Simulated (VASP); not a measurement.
**Gap, carriers and strain in RuSe2**

The runs below take RuSe2 at its given cell and follow the band edges through several levels. The start is a cell from a database of measured crystal structures.

Program: VASP 6.6.1. Level of theory: PBEsol, no spin polarisation; plane waves and PAW (Ru_pv, Se), in the first sound run; inputs show where later runs differ. Results are calculated unless marked as measured.

Most raw output is cut from this account.

**1. The structure**

Symmetry: Pa-3, No. 205, cubic system. The conventional cell has a = 5.934 Å, b = 5.934 Å, c = 5.934 Å, α = 90.00°, β = 90.00°, γ = 90.00°. Ru has 6 Se at 2.47 Å nearest. Se has 1 Se at 2.45 Å and 3 Ru at 2.47 Å nearest. Farther neighbours and most contacts between anions are not listed.

**2. Relaxation of the atoms**

The cell is kept as given; the atoms are relaxed first, so that no residual force shifts the band edges.

INCAR reads:

```
SYSTEM = RuSe2
PREC = Accurate
ENCUT = 400
EDIFF = 1E-06
NELM = 100
ISMEAR = 0
SIGMA = 0.02
LREAL = .FALSE.
ALGO = Normal
GGA = PS
NBANDS = 64
LORBIT = 11
LWAVE = .FALSE.
LCHARG = .FALSE.
KPAR = 8
IBRION = 2
NSW = 40
ISIF = 2
EDIFFG = -0.005
```

POSCAR reads:

```
RuSe2
1.0
    5.9336000000      0.0000000000      0.0000000000
    0.0000000000      5.9336000000      0.0000000000
    0.0000000000      0.0000000000      5.9336000000
Ru Se
4 8
Direct
    0.0000000000      0.0000000000      0.0000000000
    0.5000000000      0.0000000000      0.5000000000
    0.5000000000      0.5000000000      0.0000000000
    0.0000000000      0.5000000000      0.5000000000
    0.3806500000      0.3806500000      0.3806500000
    0.1193500000      0.6193500000      0.8806500000
    0.8806500000      0.1193500000      0.6193500000
    0.6193500000      0.8806500000      0.1193500000
    0.6193500000      0.6193500000      0.6193500000
    0.8806500000      0.3806500000      0.1193500000
    0.1193500000      0.8806500000      0.3806500000
    0.3806500000      0.1193500000      0.8806500000
```

KPOINTS reads:

```
Automatic mesh
0
Gamma
6 6 6
0 0 0
```

The projector-augmented-wave data sets are Ru_pv and Se (PBE family, release 64).

On the command line:

```console
> mpirun -np 8 vasp_std
```

It took 1.9 min on 8 MPI ranks of Intel Xeon Platinum 8488C (Sapphire Rapids), shared host; peak memory 3 GiB.

This run has no spin polarisation, although Ru can carry a moment. The gap is read on the k-mesh alone, so it is an upper bound where the band edges lie off the mesh. LASPH is off, so gradient terms of the non-spherical density inside the spheres are left out; for open d or f shells this can shift gaps and moments. The PAW data sets were made with PBE, which is usual practice but a small mismatch for other functionals. The run keeps the 24 symmetry operations of its start, so it cannot find a distortion of lower symmetry.

The steps of the relaxation:

```tsv
step	energy less that of the first step (eV)	largest force (eV/Å)
1	0.0000	0.3096
2	-0.0229	0.0764
3	-0.0245	0.0009
```

The atoms that moved most (Å):

```tsv
atom	dx	dy	dz	length
Se9	0.012	0.012	0.012	0.020
Se7	-0.012	0.012	0.012	0.020
Se6	0.012	0.012	-0.012	0.020
Se8	0.012	-0.012	0.012	0.020
Se12	-0.012	0.012	-0.012	0.020
Se11	0.012	-0.012	-0.012	0.020
Se10	-0.012	-0.012	0.012	0.020
Se5	-0.012	-0.012	-0.012	0.020
```

The relaxed structure:

```xyz
12
Lattice="5.9336 0.0000 0.0000 0.0000 5.9336 0.0000 0.0000 0.0000 5.9336" Properties=species:S:1:pos:R:3 pbc="T T T"
Ru    0.0000    0.0000    0.0000
Ru    2.9668    0.0000    2.9668
Ru    2.9668    2.9668    0.0000
Ru    0.0000    2.9668    2.9668
Se    2.2470    2.2470    2.2470
Se    0.7198    3.6866    5.2138
Se    5.2138    0.7198    3.6866
Se    3.6866    5.2138    0.7198
Se    3.6866    3.6866    3.6866
Se    5.2138    2.2470    0.7198
Se    0.7198    5.2138    2.2470
Se    2.2470    0.7198    5.2138
```

Numbers from this step:

| Quantity | Value |
| --- | --- |
| SCF cycles | 26 |
| electrons | 104 |
| bands | 64 |
| irreducible k-points | 24 |
| symmetry operations | 24 |
| free energy (TOTEN) | -77.2883 eV |
| Fermi energy | 7.265 eV |
| pressure | -1.373 GPa |
| metallic | no |
| valence top at k | 0.3333, 0, 0 |
| conduction bottom at k | 0, 0, 0 |
| least direct gap at k | 0, 0, 0 |
| gap on the k-mesh | 0.1883 eV |
| least direct gap on the k-mesh | 0.5391 eV |

The relaxation ends 2.0 meV an atom lower, with a largest force of 9.5e-4 eV/Å.

**3. Bands on a dense mesh**

A dense even mesh and a path are solved together, since either alone can miss a band edge.

Changes to INCAR since step 2:

```diff
@@ -10,3 +10,3 @@
 GGA = PS
-NBANDS = 64
+NBANDS = 80
 LORBIT = 11
@@ -15,5 +15,2 @@
 KPAR = 8
-IBRION = 2
-NSW = 40
 ISIF = 2
-EDIFFG = -0.005
```

POSCAR reads:

```
RuSe2
1.0
    5.9336000000      0.0000000000      0.0000000000
    0.0000000000      5.9336000000      0.0000000000
    0.0000000000      0.0000000000      5.9336000000
Ru Se
4 8
Direct
    0.0000000000      0.0000000000      0.0000000000
    0.5000000000      0.0000000000      0.5000000000
    0.5000000000      0.5000000000      0.0000000000
    0.0000000000      0.5000000000      0.5000000000
    0.3786884965      0.3786884965      0.3786884965
    0.1213115035      0.6213115035      0.8786884965
    0.8786884965      0.1213115035      0.6213115035
    0.6213115035      0.8786884965      0.1213115035
    0.6213115035      0.6213115035      0.6213115035
    0.8786884965      0.3786884965      0.1213115035
    0.1213115035      0.8786884965      0.3786884965
    0.3786884965      0.1213115035      0.8786884965
```

KPOINTS reads:

```
Automatic mesh
0
Gamma
8 8 8
0 0 0
```

KPOINTS_OPT reads:

```
Line mode
24
Line-mode
Reciprocal
  0.00000000   0.00000000   0.00000000 GAMMA
  0.00000000   0.50000000   0.00000000 X

  0.00000000   0.50000000   0.00000000 X
  0.50000000   0.50000000   0.00000000 M

  0.50000000   0.50000000   0.00000000 M
  0.00000000   0.00000000   0.00000000 GAMMA

  0.00000000   0.00000000   0.00000000 GAMMA
  0.50000000   0.50000000   0.50000000 R

  0.50000000   0.50000000   0.50000000 R
  0.00000000   0.50000000   0.00000000 X

  0.50000000   0.50000000   0.00000000 M
  0.50000000   0.50000000   0.50000000 R
```

On the command line:

```console
> mpirun -np 8 vasp_std
```

Elapsed: 4.5 min, on 8 MPI ranks; peak memory 6 GiB; 33 min of CPU time.

Numbers from this step:

```yaml
scf_cycles: 14
bands: 80
irreducible_k_points: 45
free_energy_toten: -77.2884 eV
pressure: -1.361 GPa
least_gap_on_mesh_and_path: 0.1567 eV
least_direct_gap_on_mesh_and_path: 0.5393 eV
valence_top_at_k: 0, 0.4130, 0
```

The electronic bands at the labelled points (eV, zero at the valence-band top; v1 is the highest filled band, c1 the lowest empty one):

```tsv
point	v4	v3	v2	v1	c1	c2	c3	c4
Γ	-0.39	-0.39	-0.39	-0.38	0.16	1.84	1.84	1.84
0.48 of the way	-0.51	-0.35	-0.24	-0.15	0.80	1.63	1.88	1.99
X	-0.23	-0.23	-0.04	-0.04	1.68	1.68	1.77	1.77
0.52 of the way	-0.19	-0.19	-0.15	-0.15	1.63	1.63	1.80	1.80
M	-0.18	-0.18	-0.18	-0.18	1.92	1.92	1.92	1.92
0.48 of the way	-0.31	-0.27	-0.20	-0.18	1.16	1.63	1.93	1.99
Γ	-0.39	-0.39	-0.39	-0.38	0.16	1.84	1.84	1.84
0.52 of the way	-0.46	-0.24	-0.24	-0.20	1.39	1.81	2.12	2.12
R	-0.75	-0.75	-0.75	-0.75	1.59	1.59	1.59	1.59
0.52 of the way	-0.40	-0.40	-0.11	-0.11	1.66	1.66	2.32	2.32
X	-0.23	-0.23	-0.04	-0.04	1.68	1.68	1.77	1.77
jump to M	-0.18	-0.18	-0.18	-0.18	1.92	1.92	1.92	1.92
0.48 of the way	-0.42	-0.42	-0.42	-0.42	1.90	1.90	1.90	1.90
R	-0.75	-0.75	-0.75	-0.75	1.59	1.59	1.59	1.59
```

Of the projections kept (Ru, Se), the largest for each band there; the rest of the weight can lie on other orbitals:

```tsv
point	v4	v3	v2	v1	c1	c2	c3	c4
Γ	Ru 0.89	Ru 0.89	Ru 0.89	Ru 0.98	Se 1.00	Ru 0.82	Ru 0.82	Ru 0.82
X	Ru 0.79	Ru 0.79	Ru 0.86	Ru 0.86	Ru 0.51	Ru 0.51	Se 0.56	Se 0.56
M	Ru 0.71	Ru 0.71	Ru 0.70	Ru 0.71	Ru 0.53	Ru 0.53	Ru 0.53	Ru 0.53
Γ	Ru 0.89	Ru 0.89	Ru 0.89	Ru 0.98	Se 1.00	Ru 0.82	Ru 0.82	Ru 0.82
R	Ru 0.97	Ru 0.97	Ru 0.97	Ru 0.97	Ru 0.83	Ru 0.83	Ru 0.83	Ru 0.83
X	Ru 0.79	Ru 0.79	Ru 0.86	Ru 0.86	Ru 0.51	Ru 0.51	Se 0.56	Se 0.56
```

The path shows an indirect gap of 0.16 eV (valence top between Γ and X, conduction bottom at Γ). The least direct gap is 0.54 eV.

**4. Effective masses**

Masses follow from the curvature at each edge; two step lengths test the parabola and the numerical noise.

INCAR reads:

```
SYSTEM = RuSe2
PREC = Accurate
ENCUT = 400
EDIFF = 1E-08
NELM = 100
ISMEAR = 0
SIGMA = 0.02
LREAL = .FALSE.
ALGO = Normal
GGA = PS
NBANDS = 64
LORBIT = 11
LWAVE = .FALSE.
LCHARG = .FALSE.
KPAR = 8
```

POSCAR is that of step 3.

KPOINTS reads:

```
Automatic mesh
0
Gamma
6 6 6
0 0 0
```

KPOINTS_OPT reads:

```
points round the band edges
26
Reciprocal
  0.0000000000   0.4130434800   0.0000000000 1
  0.0000000000   0.0000000000   0.0000000000 1
 -0.0075548942   0.4130434800   0.0000000000 1
  0.0075548942   0.4130434800   0.0000000000 1
  0.0000000000   0.4054885858   0.0000000000 1
  0.0000000000   0.4205983742   0.0000000000 1
  0.0000000000   0.4130434800  -0.0075548942 1
  0.0000000000   0.4130434800   0.0075548942 1
 -0.0283308531   0.4130434800   0.0000000000 1
  0.0283308531   0.4130434800   0.0000000000 1
  0.0000000000   0.3847126269   0.0000000000 1
  0.0000000000   0.4413743331   0.0000000000 1
  0.0000000000   0.4130434800  -0.0283308531 1
  0.0000000000   0.4130434800   0.0283308531 1
 -0.0075548942   0.0000000000   0.0000000000 1
  0.0075548942   0.0000000000   0.0000000000 1
  0.0000000000  -0.0075548942   0.0000000000 1
  0.0000000000   0.0075548942   0.0000000000 1
  0.0000000000   0.0000000000  -0.0075548942 1
  0.0000000000   0.0000000000   0.0075548942 1
 -0.0283308531   0.0000000000   0.0000000000 1
  0.0283308531   0.0000000000   0.0000000000 1
  0.0000000000  -0.0283308531   0.0000000000 1
  0.0000000000   0.0283308531   0.0000000000 1
  0.0000000000   0.0000000000  -0.0283308531 1
  0.0000000000   0.0000000000   0.0283308531 1
```

On the command line:

```console
> mpirun -np 8 vasp_std
```

Wall time 1.9 min (8 MPI ranks); peak memory 3.6 GiB; 14 min of CPU time.

Numbers from this step:

```
SCF cycles           : 18
bands                : 64
irreducible k-points : 24
free energy (TOTEN)  : -77.2883 eV
pressure             : -1.364 GPa
```

Central differences; holes have negative curvature. Effective masses along the Cartesian axes:

```tsv
edge	band from the gap	direction	step (Å⁻¹)	mass (electron masses)
VBM	-1	x	0.008	-1.709
VBM	-1	y	0.008	-0.8401
VBM	-1	z	0.008	-0.8623
VBM	-1	x	0.03	-1.696
VBM	-1	y	0.03	-0.8368
VBM	-1	z	0.03	-0.8695
CBM	1	x	0.008	0.2821
CBM	1	y	0.008	0.2821
CBM	1	z	0.008	0.2821
CBM	1	x	0.03	0.2839
CBM	1	y	0.03	0.2839
CBM	1	z	0.03	0.2839
```

The run ends at a pressure of -1.36 GPa, with forces up to 1.0e-3 eV/Å.

**5. Bands with spin-orbit coupling**

This step: PBEsol, spin-orbit coupling, no spin polarisation; plane waves and PAW (Ru_pv, Se) (VASP 6.6.1).

Spin-orbit coupling can split and shift the band edges, more so for heavy elements, so the bands are solved again with spinors.

INCAR reads:

```
SYSTEM = RuSe2
PREC = Accurate
ENCUT = 400
EDIFF = 1E-06
NELM = 100
ISMEAR = 0
SIGMA = 0.02
LREAL = .FALSE.
ALGO = Normal
GGA = PS
LNONCOLLINEAR = .TRUE.
MAGMOM = 0 0 0 0 0 0 0 0 0 0 0 0 0 0 0 0 0 0 0 0 0 0 0 0 0 0 0 0 0 0 0 0 0 0 0 0
NBANDS = 128
GGA_COMPAT = .FALSE.
LASPH = .TRUE.
LSORBIT = .TRUE.
LMAXMIX = 4
LORBIT = 11
LWAVE = .FALSE.
LCHARG = .FALSE.
KPAR = 8
ISIF = 2
```

POSCAR is that of step 4.

KPOINTS is that of step 4.

KPOINTS_OPT reads:

```
Line mode
16
Line-mode
Reciprocal
  0.00000000   0.00000000   0.00000000 GAMMA
  0.00000000   0.50000000   0.00000000 X

  0.00000000   0.50000000   0.00000000 X
  0.50000000   0.50000000   0.00000000 M

  0.50000000   0.50000000   0.00000000 M
  0.00000000   0.00000000   0.00000000 GAMMA

  0.00000000   0.00000000   0.00000000 GAMMA
  0.50000000   0.50000000   0.50000000 R

  0.50000000   0.50000000   0.50000000 R
  0.00000000   0.50000000   0.00000000 X

  0.50000000   0.50000000   0.00000000 M
  0.50000000   0.50000000   0.50000000 R
```

On the command line:

```console
> mpirun -np 8 vasp_ncl
```

Elapsed: 13 min, on 8 MPI ranks; peak memory 9.9 GiB.

LASPH is switched on together with spin-orbit coupling, so the change from the scalar run holds both.

Numbers from this step:

| Item | Value |
| --- | --- |
| SCF cycles | 14 |
| bands | 128 |
| free energy (TOTEN) | -78.0111 eV |
| Fermi energy | 7.260 eV |
| pressure | -1.237 GPa |
| least gap on mesh and path | 0.1589 eV |
| least direct gap on mesh and path | 0.4510 eV |
| valence top at k | 0, 0.4, 0 |

The spin moment in the PAW sphere vanishes on all atoms.

On-site spin-orbit energy by atom:

```tsv
atom	on-site spin-orbit energy (eV)
Ru1	-0.265
Ru2	-0.265
Ru3	-0.265
Ru4	-0.265
Se5	-0.040
Se6	-0.040
Se7	-0.040
Se8	-0.040
Se9	-0.040
Se10	-0.040
Se11	-0.040
Se12	-0.040
```

The electronic bands at the labelled points (eV, zero at the valence-band top; v1 is the highest filled band, c1 the lowest empty one):

```tsv
point	v4	v3	v2	v1	c1	c2	c3	c4
Γ	-0.36	-0.36	-0.29	-0.29	0.16	0.16	1.82	1.82
0.47 of the way	-0.24	-0.24	-0.15	-0.15	0.77	0.77	1.64	1.64
X	-0.04	-0.04	-0.04	-0.04	1.67	1.67	1.67	1.67
0.53 of the way	-0.15	-0.15	-0.15	-0.15	1.63	1.63	1.63	1.63
M	-0.16	-0.16	-0.16	-0.16	1.91	1.91	1.91	1.91
0.53 of the way	-0.21	-0.21	-0.14	-0.14	1.06	1.06	1.64	1.64
Γ	-0.36	-0.36	-0.29	-0.29	0.16	0.16	1.82	1.82
0.47 of the way	-0.27	-0.27	-0.15	-0.15	1.31	1.31	1.73	1.73
R	-0.74	-0.74	-0.74	-0.74	1.57	1.57	1.57	1.57
0.53 of the way	-0.10	-0.10	-0.10	-0.10	1.65	1.65	1.65	1.65
X	-0.04	-0.04	-0.04	-0.04	1.67	1.67	1.67	1.67
jump to M	-0.16	-0.16	-0.16	-0.16	1.91	1.91	1.91	1.91
0.47 of the way	-0.40	-0.40	-0.37	-0.37	1.88	1.88	1.89	1.89
R	-0.74	-0.74	-0.74	-0.74	1.57	1.57	1.57	1.57
```

Of the projections kept (Ru, Se), the largest for each band there; the rest of the weight can lie on other orbitals:

```tsv
point	v4	v3	v2	v1	c1	c2	c3	c4
Γ	Ru 0.89	Ru 0.89	Ru 0.93	Ru 0.93	Se 1.00	Se 1.00	Ru 0.82	Ru 0.82
X	Ru 0.86	Ru 0.86	Ru 0.86	Ru 0.86	Ru 0.51	Ru 0.51	Ru 0.51	Ru 0.51
M	Ru 0.71	Ru 0.71	Ru 0.71	Ru 0.71	Ru 0.54	Ru 0.54	Ru 0.54	Ru 0.54
Γ	Ru 0.89	Ru 0.89	Ru 0.93	Ru 0.93	Se 1.00	Se 1.00	Ru 0.82	Ru 0.82
R	Ru 0.97	Ru 0.97	Ru 0.97	Ru 0.97	Ru 0.82	Ru 0.82	Ru 0.82	Ru 0.82
X	Ru 0.86	Ru 0.86	Ru 0.86	Ru 0.86	Ru 0.51	Ru 0.51	Ru 0.51	Ru 0.51
```

**6. Effective masses with spin-orbit coupling**

The masses are taken again with the coupling, at the edges of the step before.

Changes to INCAR since step 5:

```diff
@@ -3,3 +3,3 @@
 ENCUT = 400
-EDIFF = 1E-06
+EDIFF = 1E-08
 NELM = 100
@@ -21,2 +21 @@
 KPAR = 8
-ISIF = 2
```

POSCAR is that of step 5.

KPOINTS is that of step 5.

KPOINTS_OPT reads:

```
points round the band edges
26
Reciprocal
  0.0000000000   0.4000000000   0.0000000000 1
  0.0000000000   0.0000000000   0.0000000000 1
 -0.0075548942   0.4000000000   0.0000000000 1
  0.0075548942   0.4000000000   0.0000000000 1
  0.0000000000   0.3924451058   0.0000000000 1
  0.0000000000   0.4075548942   0.0000000000 1
  0.0000000000   0.4000000000  -0.0075548942 1
  0.0000000000   0.4000000000   0.0075548942 1
 -0.0283308531   0.4000000000   0.0000000000 1
  0.0283308531   0.4000000000   0.0000000000 1
  0.0000000000   0.3716691469   0.0000000000 1
  0.0000000000   0.4283308531   0.0000000000 1
  0.0000000000   0.4000000000  -0.0283308531 1
  0.0000000000   0.4000000000   0.0283308531 1
 -0.0075548942   0.0000000000   0.0000000000 1
  0.0075548942   0.0000000000   0.0000000000 1
  0.0000000000  -0.0075548942   0.0000000000 1
  0.0000000000   0.0075548942   0.0000000000 1
  0.0000000000   0.0000000000  -0.0075548942 1
  0.0000000000   0.0000000000   0.0075548942 1
 -0.0283308531   0.0000000000   0.0000000000 1
  0.0283308531   0.0000000000   0.0000000000 1
  0.0000000000  -0.0283308531   0.0000000000 1
  0.0000000000   0.0283308531   0.0000000000 1
  0.0000000000   0.0000000000  -0.0283308531 1
  0.0000000000   0.0000000000   0.0283308531 1
```

On the command line:

```console
> mpirun -np 8 vasp_ncl
```

Elapsed: 7.6 min, on 8 MPI ranks; peak memory 9.6 GiB.

Numbers from this step:

* SCF cycles: 17
* pressure: -1.227 GPa

The spin moment in the PAW sphere vanishes on all atoms.

On-site spin-orbit energy by atom:

```tsv
atom	on-site spin-orbit energy (eV)
Ru1	-0.265
Ru2	-0.265
Ru3	-0.265
Ru4	-0.265
Se5	-0.040
Se6	-0.040
Se7	-0.040
Se8	-0.040
Se9	-0.040
Se10	-0.040
Se11	-0.040
Se12	-0.040
```

Central differences; holes have negative curvature. Effective masses along the Cartesian axes:

```tsv
edge	band from the gap	direction	step (Å⁻¹)	mass (electron masses)
VBM	-1	x	0.008	-2.03
VBM	-2	x	0.008	-2.03
VBM	-1	y	0.008	-0.8786
VBM	-2	y	0.008	-0.8786
VBM	-1	z	0.008	-0.8906
VBM	-2	z	0.008	-0.8906
VBM	-1	x	0.03	-1.99
VBM	-2	x	0.03	-1.99
VBM	-1	y	0.03	-0.8627
VBM	-2	y	0.03	-0.8627
VBM	-1	z	0.03	-0.8821
VBM	-2	z	0.03	-0.8821
CBM	1	x	0.008	0.2813
CBM	2	x	0.008	0.2813
CBM	1	y	0.008	0.2813
CBM	2	y	0.008	0.2813
CBM	1	z	0.008	0.2813
CBM	2	z	0.008	0.2813
CBM	1	x	0.03	0.2832
CBM	2	x	0.03	0.2832
CBM	1	y	0.03	0.2832
CBM	2	y	0.03	0.2832
CBM	1	z	0.03	0.2832
CBM	2	z	0.03	0.2832
```

**7. Bands on the mesh of the strain series**

This step: PBEsol, no spin polarisation; plane waves and PAW (Ru_pv, Se) (VASP 6.6.1).

The unstrained gap is taken on the mesh of the strained cells, so that mesh errors cancel.

INCAR reads:

```
SYSTEM = RuSe2
PREC = Accurate
ENCUT = 400
EDIFF = 1E-06
NELM = 100
ISMEAR = 0
SIGMA = 0.02
LREAL = .FALSE.
ALGO = Normal
GGA = PS
NBANDS = 80
LORBIT = 11
LWAVE = .FALSE.
LCHARG = .FALSE.
KPAR = 8
ISIF = 2
```

POSCAR is that of step 6.

KPOINTS is that of step 6.

KPOINTS_OPT reads:

```
Line mode
16
Line-mode
Reciprocal
  0.00000000   0.00000000   0.00000000 GAMMA
  0.00000000   0.50000000   0.00000000 X

  0.00000000   0.50000000   0.00000000 X
  0.50000000   0.50000000   0.00000000 M

  0.50000000   0.50000000   0.00000000 M
  0.00000000   0.00000000   0.00000000 GAMMA

  0.00000000   0.00000000   0.00000000 GAMMA
  0.50000000   0.50000000   0.50000000 R

  0.50000000   0.50000000   0.50000000 R
  0.00000000   0.50000000   0.00000000 X

  0.50000000   0.50000000   0.00000000 M
  0.50000000   0.50000000   0.50000000 R
```

On the command line:

```console
> mpirun -np 8 vasp_std
```

Wall time 2.6 min (8 MPI ranks); peak memory 4.2 GiB.

This step gave:

* SCF cycles: 14
* bands: 80
* free energy (TOTEN): -77.2883 eV
* pressure: -1.361 GPa
* least gap on mesh and path: 0.1572 eV
* least direct gap on mesh and path: 0.5392 eV

The electronic bands at the labelled points (eV, zero at the valence-band top; v1 is the highest filled band, c1 the lowest empty one):

```tsv
point	v4	v3	v2	v1	c1	c2	c3	c4
Γ	-0.39	-0.39	-0.39	-0.38	0.16	1.84	1.84	1.84
0.47 of the way	-0.51	-0.35	-0.24	-0.16	0.77	1.64	1.88	1.98
X	-0.23	-0.23	-0.04	-0.04	1.68	1.68	1.77	1.77
0.53 of the way	-0.18	-0.18	-0.16	-0.16	1.63	1.63	1.80	1.80
M	-0.18	-0.18	-0.18	-0.18	1.92	1.92	1.92	1.92
0.53 of the way	-0.33	-0.31	-0.19	-0.19	1.06	1.65	1.94	1.96
Γ	-0.39	-0.39	-0.39	-0.38	0.16	1.84	1.84	1.84
0.47 of the way	-0.43	-0.27	-0.27	-0.18	1.31	1.74	1.99	1.99
R	-0.75	-0.75	-0.75	-0.75	1.59	1.59	1.59	1.59
0.53 of the way	-0.39	-0.39	-0.10	-0.10	1.65	1.65	2.31	2.31
X	-0.23	-0.23	-0.04	-0.04	1.68	1.68	1.77	1.77
jump to M	-0.18	-0.18	-0.18	-0.18	1.92	1.92	1.92	1.92
0.47 of the way	-0.41	-0.41	-0.41	-0.41	1.90	1.90	1.90	1.90
R	-0.75	-0.75	-0.75	-0.75	1.59	1.59	1.59	1.59
```

Of the projections kept (Ru, Se), the largest for each band there; the rest of the weight can lie on other orbitals:

```tsv
point	v4	v3	v2	v1	c1	c2	c3	c4
Γ	Ru 0.89	Ru 0.89	Ru 0.89	Ru 0.98	Se 1.00	Ru 0.82	Ru 0.82	Ru 0.82
X	Ru 0.79	Ru 0.79	Ru 0.86	Ru 0.86	Ru 0.51	Ru 0.51	Se 0.56	Se 0.56
M	Ru 0.71	Ru 0.71	Ru 0.71	Ru 0.71	Ru 0.53	Ru 0.53	Ru 0.53	Ru 0.53
Γ	Ru 0.89	Ru 0.89	Ru 0.89	Ru 0.98	Se 1.00	Ru 0.82	Ru 0.82	Ru 0.82
R	Ru 0.97	Ru 0.97	Ru 0.97	Ru 0.97	Ru 0.83	Ru 0.83	Ru 0.83	Ru 0.83
X	Ru 0.79	Ru 0.79	Ru 0.86	Ru 0.86	Ru 0.51	Ru 0.51	Se 0.56	Se 0.56
```

The value for the least gap on mesh and path stays at 0.157 eV, as in step 3 (changed since: k-mesh 6×6×6 and points per path segment 16).

**8. Strained cell, atoms relaxed, strain hydrostatic -0.5 %**

Strain can move atoms inside the cell where symmetry leaves them free, so a relaxation comes before the gap is read.

Changes to INCAR since step 7:

```diff
@@ -10,3 +10,3 @@
 GGA = PS
-NBANDS = 80
+NBANDS = 64
 LORBIT = 11
@@ -15,2 +15,5 @@
 KPAR = 8
+IBRION = 2
+NSW = 30
 ISIF = 2
+EDIFFG = -0.003
```

Changes to POSCAR since step 7:

```diff
@@ -2,5 +2,5 @@
 1.0
-    5.9336000000      0.0000000000      0.0000000000
-    0.0000000000      5.9336000000      0.0000000000
-    0.0000000000      0.0000000000      5.9336000000
+    5.9039320000      0.0000000000      0.0000000000
+    0.0000000000      5.9039320000      0.0000000000
+    0.0000000000      0.0000000000      5.9039320000
 Ru Se
```

KPOINTS is that of step 7.

On the command line:

```console
> mpirun -np 8 vasp_std
```

It took 49 s on 8 MPI ranks; peak memory 2.9 GiB.

No atom moved by 0.005 Å in the relaxation.

Numbers from this step:

- SCF cycles: 16
- bands: 64
- free energy (TOTEN): -77.2855 eV
- Fermi energy: 7.434 eV
- pressure: 1.054 GPa
- valence top at k: 0.3333, 0, 0
- gap on the k-mesh: 0.1753 eV
- least direct gap on the k-mesh: 0.5348 eV

[end of part 1 of 2]

[Lines on the potential files, build, host, timing and source positions are cut from VASP's logs without a mark.]

[Logs are printed without paths, hosts, clocks, repeated set-up lines and the standing remarks that a program may print on its own settings, such as how far it seeks lower states.]

[Hosts, paths, dates, database ids (printed as entryN), source tags and the programs' standing remarks are cut or masked in the printed files.]

[In band tables of VASP the shares of atoms and orbitals are scaled to a sum of 1 inside the atoms' spheres.]
